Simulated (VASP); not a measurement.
# Zr3Au (Pm-3n) in VASP: a series of runs, part 2 of 2

VASP 6.6.1.

## (3) Relaxation of volume and atoms at fixed shape, PBEsol

This run uses another cell than the first one, of 20.64 Å³/atom.

INCAR reads:

```
SYSTEM = Zr3Au
  PREC = Accurate
  ENCUT = 600
  EDIFF = 1E-6
  ISMEAR = 0
  SIGMA = 0.1
  LREAL = .False.
  LASPH = .True.
  NELM = 100
  ALGO = Normal
  ISIF = 8
  LWAVE = .False.
  LCHARG = .False.
  GGA = PS
  IBRION = 2
  NSW = 80
  EDIFFG = -0.02
```

KPOINTS reads:

```
Automatic mesh
0
Gamma
  5 5 5
  0 0 0
```

POSCAR reads:

```
Zr3Au
1.0
    5.4860000000      0.0000000000      0.0000000000
    0.0000000000      5.4860000000      0.0000000000
    0.0000000000      0.0000000000      5.4860000000
Zr Au
6 2
Direct
    0.2500000000      0.0000000000      0.5000000000
    0.5000000000      0.7500000000      0.0000000000
    0.7500000000      0.0000000000      0.5000000000
    0.5000000000      0.2500000000      0.0000000000
    0.0000000000      0.5000000000      0.7500000000
    0.0000000000      0.5000000000      0.2500000000
    0.0000000000      0.0000000000      0.0000000000
    0.5000000000      0.5000000000      0.5000000000
```

Potentials or basis: VASP PAW PBE potentials, release 64 (Zr_sv, Au).

On the command line:

```
> cat potpaw_PBE.64/Zr_sv/POTCAR potpaw_PBE.64/Au/POTCAR > POTCAR
> mpirun -np 1 vasp_std > vasp.out
```

OUTCAR:

```text
SYSTEM = Zr3Au
   PREC = Accurate
   ENCUT = 600
   EDIFF = 1E-6
   ISMEAR = 0
   LREAL = .False.
   LASPH = .True.
   NELM = 100
   ISIF = 8
   GGA = PS
   IBRION = 2
   NSW = 80
   EDIFFG = -0.02

 ion  position               nearest neighbor table
   1  0.250  0.000  0.500-   3 2.74   3 2.74   8 3.07   7 3.07   8 3.07   7 3.07   4 3.36   2 3.36
                             4 3.36   5 3.36   5 3.36   6 3.36   6 3.36   2 3.36
   2  0.500  0.750  0.000-   4 2.74   4 2.74   8 3.07   8 3.07   7 3.07   7 3.07   1 3.36   1 3.36
                             3 3.36   5 3.36   6 3.36   5 3.36   6 3.36   3 3.36
   3  0.750  0.000  0.500-   1 2.74   1 2.74   8 3.07   7 3.07   8 3.07   7 3.07   4 3.36   2 3.36
                             4 3.36   5 3.36   5 3.36   6 3.36   6 3.36   2 3.36
   4  0.500  0.250  0.000-   2 2.74   2 2.74   8 3.07   8 3.07   7 3.07   7 3.07   3 3.36   1 3.36
                             3 3.36   5 3.36   6 3.36   5 3.36   6 3.36   1 3.36
   5  0.000  0.500  0.750-   6 2.74   6 2.74   8 3.07   7 3.07   7 3.07   8 3.07   3 3.36   4 3.36
                             1 3.36   3 3.36   1 3.36   2 3.36   4 3.36   2 3.36
   6  0.000  0.500  0.250-   5 2.74   5 2.74   8 3.07   7 3.07   7 3.07   8 3.07   3 3.36   4 3.36
                             1 3.36   3 3.36   1 3.36   2 3.36   4 3.36   2 3.36
   7  0.000  0.000  0.000-   1 3.07   2 3.07   3 3.07   4 3.07   5 3.07   6 3.07   1 3.07   3 3.07
                             5 3.07   6 3.07   2 3.07   4 3.07
   8  0.500  0.500  0.500-   1 3.07   2 3.07   3 3.07   4 3.07   5 3.07   6 3.07   2 3.07   4 3.07
                             1 3.07   3 3.07   5 3.07   6 3.07

  LATTYP: Found a simple cubic cell.
[... 179 lines left out ...]
  ext. energy  EPLUGINS =         0.00000000
  ---------------------------------------------------
  free energy    TOTEN  =       -65.51176297 eV

  energy without entropy =      -65.46586470  energy(sigma->0) =      -65.48881384

------------------------ aborting loop because EDIFF is reached ----------------------------------------

  FORCE on cell =-STRESS in cart. coord.  units (eV):
  Direction    XX          YY          ZZ          XY          YZ          ZX
  --------------------------------------------------------------------------------------
  -------------------------------------------------------------------------------------
  Total       -2.6950797     -2.6950797     -2.6950797     -0.0000000     -0.0000000     -0.0000000
  in kB      -26.1525946    -26.1525946    -26.1525946     -0.0000000     -0.0000000     -0.0000000
  external PRESSURE =     -26.1525946 kB  Pullay stress =       0.0000000 kB
[... 71 lines left out ...]
--------------------------------------- Ionic step        3  -------------------------------------------

 number of electron      94.0000003 magnetization

 Free energy of the ion-electron system (eV)
  ---------------------------------------------------
  ext. energy  EPLUGINS =         0.00000000
  ---------------------------------------------------
  free energy    TOTEN  =       -65.54001661 eV

  energy without entropy =      -65.49384599  energy(sigma->0) =      -65.51693130

 E-fermi :   9.5631     XC(G=0): -11.8842

 val. band max:        9.5245705184   @ k =   0.4000   0.2000   0.2000
 cond. band min:       9.5794442327   @ k =   0.4000   0.4000   0.2000
 fundamental gap:      0.0548737143
 Fermi energy:         9.5631390476

 k-point     1 :       0.0000    0.0000    0.0000
  band No.  band energies     occupation
      1     -38.7962      2.00000
      2     -38.7075      2.00000
      3     -38.7075      2.00000
      4     -38.4591      2.00000
      5     -38.4591      2.00000
      6     -38.4591      2.00000
[... 614 lines left out ...]
  FREE ENERGIE OF THE ION-ELECTRON SYSTEM (eV)
  ---------------------------------------------------
  free  energy   TOTEN  =       -65.5400166060 eV

  energy  without entropy=      -65.4938459910  energy(sigma->0) =      -65.51693130

 reached required accuracy - stopping structural energy minimisation
```

CONTCAR:

```text
Zr3Au
   1.00000000000000
     5.4482829984127790    0.0000000000000000    0.0000000000000000
     0.0000000000000000    5.4482829984127790    0.0000000000000000
     0.0000000000000000    0.0000000000000000    5.4482829984127790
  Zr              Au
     6     2
Direct
     0.2500000000000000    0.0000000000000000    0.5000000000000000
     0.5000000000000000    0.7500000000000000    0.0000000000000000
     0.7500000000000000    0.0000000000000000    0.5000000000000000
     0.5000000000000000    0.2500000000000000    0.0000000000000000
     0.0000000000000000    0.5000000000000000    0.7500000000000000
     0.0000000000000000    0.5000000000000000    0.2500000000000000
     0.0000000000000000    0.0000000000000000    0.0000000000000000
     0.5000000000000000    0.5000000000000000    0.5000000000000000

  0.00000000E+00  0.00000000E+00  0.00000000E+00
  0.00000000E+00  0.00000000E+00  0.00000000E+00
  0.00000000E+00  0.00000000E+00  0.00000000E+00
  0.00000000E+00  0.00000000E+00  0.00000000E+00
  0.00000000E+00  0.00000000E+00  0.00000000E+00
  0.00000000E+00  0.00000000E+00  0.00000000E+00
  0.00000000E+00  0.00000000E+00  0.00000000E+00
  0.00000000E+00  0.00000000E+00  0.00000000E+00
```

Wall time 6.5 min (1 thread of Intel Xeon Platinum 8175M at 2.50GHz (Skylake/Cascade Lake), shared host); peak memory 0.38 GiB.

What came out:

* Free energy: -65.5400 eV
* Relaxed volume: 20.22 Å³/atom
* Relaxed cell: a = 5.448 Å, b = 5.448 Å, c = 5.448 Å, α = 90.00°, β = 90.00°, γ = 90.00°
* Space group after relaxing (to 0.1 Å): Pm-3n (No. 223)
* Energy gained by relaxing: 3.5 meV/atom
* Ionic steps: 3
* Pressure after relaxing: 0.0 GPa
* Band gap on the k mesh: zero (bands 47 and 48 overlap by 0.64 eV)

The path:
```
step  energy change (eV)  largest force (eV/Å)  pressure (GPa)  volume (Å³)
   1              0.0000                0.0000           -2.62       165.11
   2              0.0258                0.0000            3.93       157.19
   3             -0.0283                0.0000           -0.01       161.73
```

Final structure:
```
CELL_PARAMETERS angstrom
5.44828 0.00000 0.00000
0.00000 5.44828 0.00000
0.00000 0.00000 5.44828
ATOMIC_POSITIONS crystal
Zr 0.25000 0.00000 0.50000
Zr 0.50000 0.75000 0.00000
Zr 0.75000 0.00000 0.50000
Zr 0.50000 0.25000 0.00000
Zr 0.00000 0.50000 0.75000
Zr 0.00000 0.50000 0.25000
Au 0.00000 0.00000 0.00000
Au 0.50000 0.50000 0.50000
```

Levels at points of the mesh, in eV from the Fermi level:
| k point | band 43 | band 44 | band 45 | band 46 | band 47 | band 48 | band 49 | band 50 | band 51 | band 52 |
| --- | --- | --- | --- | --- | --- | --- | --- | --- | --- | --- |
| (0.00, 0.00, 0.00) | -1.26 | -1.12 | -1.12 | -0.60 | -0.55 | -0.55 | -0.55 | 1.00 | 1.00 | 1.05 |

Caveat: the PAW data sets were made with another functional, which shifts forces and pressure a little; spin-orbit coupling is left out, which moves the levels of the heavy elements.
